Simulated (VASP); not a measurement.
# ZnIr (P-6m2) in VASP: further runs

Runs on ZnIr. Level: PBEsol. Tasks: single point.

All numbers are computed with VASP 6.6.1; they aren't measurements. Logs are shortened: lines on timing, memory, paths and dates and some standing lists are left out, and cuts for length are marked.

**1. The cell of the first run**

The structure is hexagonal, space group P-6m2 (No. 187). Conventional cell: a = 2.703 Å, b = 2.703 Å, c = 4.223 Å, α = 90.00°, β = 90.00°, γ = 120.00°. Within 3.5 Å of Zn (site symmetry -6m2) lie 6 Ir at 2.63 Å and 6 Zn at 2.70 Å. Ir (site symmetry -6m2) has 6 Zn at 2.63 Å and 6 Ir at 2.70 Å within 3.5 Å.

**2. Single point, PBEsol (biaxial strain in the a-b plane: -2.0 %, then relaxed in part)**

File INCAR:

```
SYSTEM = ZnIr
  ALGO = Fast
  EDIFF = 1E-6
  ENCUT = 520
  GGA = PS
  ISIF = 2
  ISMEAR = 0
  LASPH = .True.
  LCHARG = .False.
  LREAL = .False.
  LWAVE = .False.
  NBANDS = 18
  NELM = 80
  PREC = Accurate
  SIGMA = 0.1
```

File KPOINTS:

```
k-points
0
Gamma
  18 18 10
  0 0 0
```

File POSCAR:

```
ZnIr
1.0
    2.7025906984      0.0000000000      0.0000000000
   -1.3512953492      2.3405122009      0.0000000000
    0.0000000000      0.0000000000      4.2229344636
Zn Ir
1 1
Direct
    0.6666666667      0.3333333333      0.5000000000
    0.0000000000      0.0000000000      0.0000000000
```

Potentials or basis: VASP PAW PBE potentials, release 64 (Zn, Ir).

Command:

```sh
> cat potpaw_PBE.64/Zn/POTCAR potpaw_PBE.64/Ir/POTCAR > POTCAR
> mpirun -np 1 vasp_std > vasp.out
```

OUTCAR:

```text
SYSTEM = ZnIr
   EDIFF = 1E-6
   ENCUT = 520
   GGA = PS
   ISIF = 2
   ISMEAR = 0
   LASPH = .True.
   LREAL = .False.
   NELM = 80
   PREC = Accurate

 ion  position               nearest neighbor table
   1  0.667  0.333  0.500-   2 2.63   2 2.63   2 2.63   2 2.63   2 2.63   2 2.63
   2  0.000  0.000  0.000-   1 2.63   1 2.63   1 2.63   1 2.63   1 2.63   1 2.63

  LATTYP: Found a hexagonal cell.
 ALAT       =     2.7025906984
 C/A-ratio  =     1.5625505061

  Lattice vectors:

 A1 = (   2.7025906984,   0.0000000000,   0.0000000000)
 A2 = (  -1.3512953492,   2.3405122009,   0.0000000000)
 A3 = (   0.0000000000,   0.0000000000,   4.2229344636)

Analysis of symmetry for initial positions (statically):
=====================================================================
 Subroutine PRICEL returns:
 Original cell was already a primitive cell.

 Routine SETGRP: Setting up the symmetry group for a
 hexagonal supercell.

 Subroutine GETGRP returns: Found 12 space group operations
 (whereof 12 operations were pure point group operations)
 out of a pool of 24 trial point group operations.

The static configuration has the point symmetry D_3h.

Analysis of symmetry for dynamics (positions and initial velocities):
=====================================================================
 Subroutine PRICEL returns:
 Original cell was already a primitive cell.

 Routine SETGRP: Setting up the symmetry group for a
 hexagonal supercell.

 Subroutine GETGRP returns: Found 12 space group operations
 (whereof 12 operations were pure point group operations)
 out of a pool of 24 trial point group operations.

The dynamic configuration has the point symmetry D_3h.

 Subroutine INISYM returns: Found 12 space group operations
 (whereof 12 operations are pure point group operations),
 and found     1 'primitive' translations

----------------------------------------------------------------------------------------

                                     Primitive cell

  volume of cell :      26.7119

  direct lattice vectors                    reciprocal lattice vectors
     2.702590698  0.000000000  0.000000000     0.370015334  0.213628453  0.000000000
    -1.351295349  2.340512201  0.000000000     0.000000000  0.427256905  0.000000000
     0.000000000  0.000000000  4.222934464     0.000000000  0.000000000  0.236802159

  length of vectors
     2.702590698  2.702590698  4.222934464     0.427256905  0.427256905  0.236802159

  position of ions in fractional coordinates (direct lattice)
     0.666666667  0.333333333  0.500000000
     0.000000000  0.000000000  0.000000000

  ion indices of the primitive-cell ions
   primitive index   ion index
                 1           1
                 2           2

----------------------------------------------------------------------------------------

 KPOINTS: k-points

Automatic generation of k-mesh.
 Grid dimensions read from file:
 generate k-points for:   18   18   10

 Generating k-lattice:

  Cartesian coordinates                     Fractional coordinates (reciprocal lattice)
     0.020556407  0.011868247  0.000000000     0.055555556  0.000000000  0.000000000
     0.000000000  0.023736495  0.000000000     0.000000000  0.055555556  0.000000000
     0.000000000  0.000000000  0.023680216     0.000000000  0.000000000  0.100000000

  Length of vectors
     0.023736495  0.023736495  0.023680216

  Shift w.r.t. Gamma in fractional coordinates (k-lattice)
     0.000000000  0.000000000  0.000000000

 Subroutine IBZKPT returns following result:
 ===========================================

 Found    222 irreducible k-points:

 Following reciprocal coordinates:
            Coordinates               Weight
  0.000000  0.000000  0.000000      1.000000
  0.055556  0.000000  0.000000      6.000000
  0.111111  0.000000  0.000000      6.000000
  0.166667  0.000000  0.000000      6.000000
  0.222222 -0.000000  0.000000      6.000000
  0.277778 -0.000000  0.000000      6.000000
[... 16 lines left out ...]
  0.333333  0.111111  0.000000     12.000000
  0.388889  0.111111  0.000000     12.000000
 [... further k-points ...]
   k-points           NKPTS =    222   k-points in BZ     NKDIM =    222   number of bands    NBANDS=     18
   number of dos      NEDOS =    301   number of ions     NIONS =      2
   total plane-waves  NPLWV =  12800
   dimension x,y,z NGX =    20 NGY =   20 NGZ =   32
   dimension x,y,z NGXF=    40 NGYF=   40 NGZF=   64
   ions per type =               1   1
   NGX,Y,Z   is equivalent  to a cutoff of  12.30, 12.30, 12.60 a.u.
   NGXF,Y,Z  is equivalent  to a cutoff of  24.61, 24.61, 25.20 a.u.
 SYSTEM =  ZnIr
   PREC   = accura    normal or accurate (medium, high low for compatibility)
   ISTART =      0    job   : 0-new  1-cont  2-samecut
   ICHARG =      2    charge: 1-file 2-atom 10-const
   ISPIN  =      1    spin polarized calculation?
   LNONCOLLINEAR =      F non collinear calculations
   LSORBIT =      F    spin-orbit coupling
   LASPH  =      T    aspherical Exc in radial PAW
   ENCUT  =  520.0 eV  38.22 Ry    6.18 a.u.   5.03  5.03  7.85*2*pi/ulx,y,z
   NELM   =     80;   NELMIN=  2; NELMDL= -5     # of ELM steps
   EDIFF  = 0.1E-05   stopping-criterion for ELM
   LREAL  =      F    real-space projection
   EDIFFG = 0.1E-04   stopping-criterion for IOM
   NSW    =      0    number of steps for IOM
   IBRION =     -1    ionic relax: 0-MD 1-quasi-New 2-CG
   NFREE  =      0    steps in history (QN), initial steepest desc. (CG)
   ISIF   =      2    stress and relaxation
   ISYM   =      2    0-nonsym 1-usesym 2-fastsym
   POTIM  = 0.5000    time-step for ionic-motion
   TEBEG  =    0.0;   TEEND  =   0.0 temperature during run
   PSTRESS=    0.0 pullay stress
   NELECT =      21.0000    total number of electrons
   NUPDOWN=      -1.0000    fix difference up-down
   EMIN   =  10.00;   EMAX   =-10.00  energy-range for DOS
   EFERMI =   0.00;   METHOD = LEGACY
   ISMEAR =     0;   SIGMA  =   0.10  broadening in eV -4-tet -1-fermi 0-gaus
   EFERMI_NEDOS =   21; number of points for ismear=-14 and -15
   IALGO  =     68    algorithm
   IMIX   =      4    mixing-type and parameters
     AMIX     =   0.40;   BMIX     =  1.00
     AMIX_MAG =   1.60;   BMIX_MAG =  1.00
  volume/ion in A,a.u.               =      13.36        90.13
  Fermi-wavevector in a.u.,A,eV,Ry     =   1.510936  2.855255 31.061118  2.282928
  Thomas-Fermi vector in A             =   2.621060
   LORBIT       =      0    0 simple, 1 ext, 2 COOP (PROOUT), +10 PAW based schemes
   GGA     = PS    functional components
   LHFCALC =     F    Hartree Fock is set to
   AEXX    =    0.0000 exact exchange contribution
   IVDW    =     0    specifies the selected vdW correction
   LEPSILON=     F    determine dielectric tensor
   LRPA    =     F    only Hartree local field effects (RPA)
 non-spin polarized calculation
 RMM-DIIS sequential band-by-band and
 Gauss-broadening in eV      SIGMA  =   0.10
  energy-cutoff  :      520.00
  volume of cell :       26.71
 maximum number of plane-waves:       735
 NGX is ok and might be reduce to    20
   NGX =  9   NGY =  9   NGZ = 15

 number of electron      21.0000000 magnetization

 Free energy of the ion-electron system (eV)
  ---------------------------------------------------
  ext. energy  EPLUGINS =         0.00000000
  ---------------------------------------------------
  free energy    TOTEN  =       -11.70818323 eV

  energy without entropy =      -11.69969079  energy(sigma->0) =      -11.70393701

 E-fermi :   6.8826     XC(G=0): -13.4442

 val. band max:        6.8825114718   @ k =   0.2222   0.1111   0.2000
 cond. band min:       6.8879854158   @ k =   0.1667   0.1667   0.2000
 fundamental gap:      0.0054739440
 Fermi energy:         6.8825845698

 k-point     1 :       0.0000    0.0000    0.0000
  band No.  band energies     occupation
      1      -4.1138      2.00000
      2      -1.3276      2.00000
      3      -0.4290      2.00000
      4      -0.4290      2.00000
      5      -0.0097      2.00000
      6      -0.0097      2.00000
[... 10 lines left out ...]
     17      27.0658      0.00000
     18      27.3862      0.00000

 k-point     2 :       0.0556    0.0000    0.0000
  band No.  band energies     occupation
      1      -4.0092      2.00000
      2      -1.2832      2.00000
      3      -0.4441      2.00000
      4      -0.4083      2.00000
      5      -0.0346      2.00000
      6      -0.0170      2.00000
[... 10 lines left out ...]
     17      26.7748      0.00000
     18      27.1534      0.00000

 k-point     3 :       0.1111    0.0000    0.0000
  band No.  band energies     occupation
      1      -3.7024      2.00000
      2      -1.1662      2.00000
      3      -0.4828      2.00000
      4      -0.3482      2.00000
      5      -0.1068      2.00000
      6      -0.0382      2.00000
[... 10 lines left out ...]
     17      26.7069      0.00000
     18      26.7184      0.00000

 k-point     4 :       0.1667    0.0000    0.0000
  band No.  band energies     occupation
      1      -3.2157      2.00000
      2      -1.0248      2.00000
      3      -0.5205      2.00000
      4      -0.2547      2.00000
      5      -0.2192      2.00000
      6      -0.0707      2.00000
[... 375 lines left out ...]
      4      -0.3193      2.00000
      5      -0.2397      2.00000
      6       0.4883      2.00000
[... 10 lines left out ...]
     17      23.1899      0.00000
     18      25.4582      0.00000

 k-point    23 :       0.3333    0.1111    0.0000
  band No.  band energies     occupation
      1      -1.1405      2.00000
      2      -0.7850      2.00000
      3      -0.7559      2.00000
      4      -0.2732      2.00000
      5      -0.0881      2.00000
      6       0.9077      2.00000
[... 10 lines left out ...]
     17      21.0409      0.00000
     18      24.5604      0.00000

 k-point    24 :       0.3889    0.1111    0.0000
  band No.  band energies     occupation
      1      -1.1566      2.00000
      2      -0.8595      2.00000
      3      -0.7121      2.00000
      4      -0.2943      2.00000
      5       0.0482      2.00000
      6       1.1644      2.00000
[... 10 lines left out ...]
     17      20.3311      0.00000
     18      23.9611      0.00000

 [... further k-points ...]

------------------------ aborting loop because EDIFF is reached ----------------------------------------

  FORCE on cell =-STRESS in cart. coord.  units (eV):
  Direction    XX          YY          ZZ          XY          YZ          ZX
  --------------------------------------------------------------------------------------
  -------------------------------------------------------------------------------------
  Total        1.7121088      1.7121088      0.1780654      0.0000000     -0.0000000      0.0000000
  in kB      102.6919515    102.6919515     10.6803266      0.0000000     -0.0000000      0.0000000
  external PRESSURE =      72.0214098 kB  Pullay stress =       0.0000000 kB

 VOLUME and BASIS-vectors are now :
 -----------------------------------------------------------------------------
  energy-cutoff  :      520.00
  volume of cell :       26.71
      direct lattice vectors                 reciprocal lattice vectors
     2.702590698  0.000000000  0.000000000     0.370015334  0.213628453  0.000000000
    -1.351295349  2.340512201  0.000000000     0.000000000  0.427256905  0.000000000
     0.000000000  0.000000000  4.222934464     0.000000000  0.000000000  0.236802159

 POSITION                                       TOTAL-FORCE (eV/Angst)
 -----------------------------------------------------------------------------------
      1.35130      0.78017      2.11147         0.000000     -0.000000      0.000000
      0.00000      0.00000      0.00000        -0.000000      0.000000      0.000000
 -----------------------------------------------------------------------------------
    total drift:                               -0.000001      0.000001      0.000000

  FREE ENERGIE OF THE ION-ELECTRON SYSTEM (eV)
  ---------------------------------------------------
  free  energy   TOTEN  =       -11.7081832289 eV

  energy  without entropy=      -11.6996907860  energy(sigma->0) =      -11.70393701
```

Run time: 3.1 min. Hardware: 1 thread of AMD EPYC 7R13, shared host; peak memory 0.2 GiB.

Results:

| Item | Value |
| --- | --- |
| Free energy | -11.7082 eV |
| Pressure | 7.2 GPa |
| Band gap on the k mesh | zero (an odd number of electrons rules out a gap without spin polarisation) |

Levels at points of the mesh, in eV from the Fermi level:
```tsv
k point	band 8	band 9	band 10	band 11	band 12	band 13
(0.00, 0.00, 0.00)	-2.88	-2.88	-1.30	0.04	0.04	5.03
(0.50, 0.00, 0.00)	-4.04	-1.90	-0.64	1.77	3.85	6.95
(0.00, 0.00, 0.50)	-3.81	-2.74	-2.74	-0.03	-0.03	11.06
(0.50, 0.00, 0.50)	-1.46	-1.33	-1.24	0.64	1.77	4.33
```

Caveat: the cell differs from its parent crystal (biaxial strain in the a-b plane: -2.0 %, then relaxed in part); the stress differs along the axes, from 1 to 10 GPa; the PAW data sets were made with another functional, which shifts forces and pressure a little; spin-orbit coupling is left out, which moves the levels of the heavy elements.

**3. Single point, PBEsol (biaxial strain in the a-b plane: -1.0 %)**

File INCAR:

```
ALGO     = Normal         # electronic algorithm
EDIFF    = 1E-6           # SCF threshold, eV
ENCUT    = 520            # plane-wave cutoff, eV
GGA      = PS             # functional
ISIF     = 2              # what is computed and relaxed
ISMEAR   = 0              # smearing method
LASPH    = T              # aspherical terms in the spheres
LCHARG   = F              # write CHGCAR
LREAL    = F              # projectors in reciprocal space
LWAVE    = F              # write WAVECAR
NBANDS   = 18             # bands
NELM     = 80             # most SCF steps
PREC     = Accurate       # precision mode
SIGMA    = 0.1            # smearing width, eV
```

File KPOINTS:

```
k-points
0
Gamma
  18 18 10
```

File POSCAR:

```
ZnIr
1.0
    2.7301681545      0.0000000000      0.0000000000
   -1.3650840773      2.3643949784      0.0000000000
    0.0000000000      0.0000000000      4.1783129028
Zn Ir
1 1
Direct
    0.6666666667      0.3333333333      0.5000000000
    0.0000000000      0.0000000000      0.0000000000
```

Potentials or basis: VASP PAW PBE potentials, release 64 (Zn, Ir).

Command:

```sh
> cat potpaw_PBE.64/Zn/POTCAR potpaw_PBE.64/Ir/POTCAR > POTCAR
> mpirun -np 1 vasp_std > vasp.out
```

Wall time 2 min (1 thread of AMD EPYC 7R13, shared host); peak memory 0.2 GiB.

It converged, with:

```yaml
Free_energy: -11.7323 eV
Pressure: 4.3 GPa
Band_gap_on_the_k_mesh: zero (an odd number of electrons rules out a gap without spin polarisation)
```

Stress tensor (GPa, compression positive):
```
5.55 0.00 0.00
0.00 5.55 0.00
0.00 0.00 1.94
```

Levels at points of the mesh, in eV from the Fermi level:
```tsv
k point	band 6	band 7	band 8	band 9	band 10	band 11	band 12	band 13	band 14	band 15
(0.00, 0.00, 0.00)	-6.82	-5.24	-2.78	-2.78	-1.02	0.00	0.00	5.38	15.15	17.39
(0.50, 0.00, 0.00)	-5.87	-4.51	-3.94	-1.94	-0.62	1.65	3.84	7.08	7.17	9.74
(0.00, 0.00, 0.50)	-6.85	-6.85	-3.57	-2.62	-2.62	-0.08	-0.08	11.50	15.05	16.11
(0.50, 0.00, 0.50)	-5.95	-5.01	-1.39	-1.27	-1.25	0.65	1.66	4.49	6.67	13.34
```

Caveat: the cell differs from its parent crystal (biaxial strain in the a-b plane: -1.0 %); the cell stands under pressure; the PAW data sets were made with another functional, which shifts forces and pressure a little; spin-orbit coupling is left out, which moves the levels of the heavy elements.
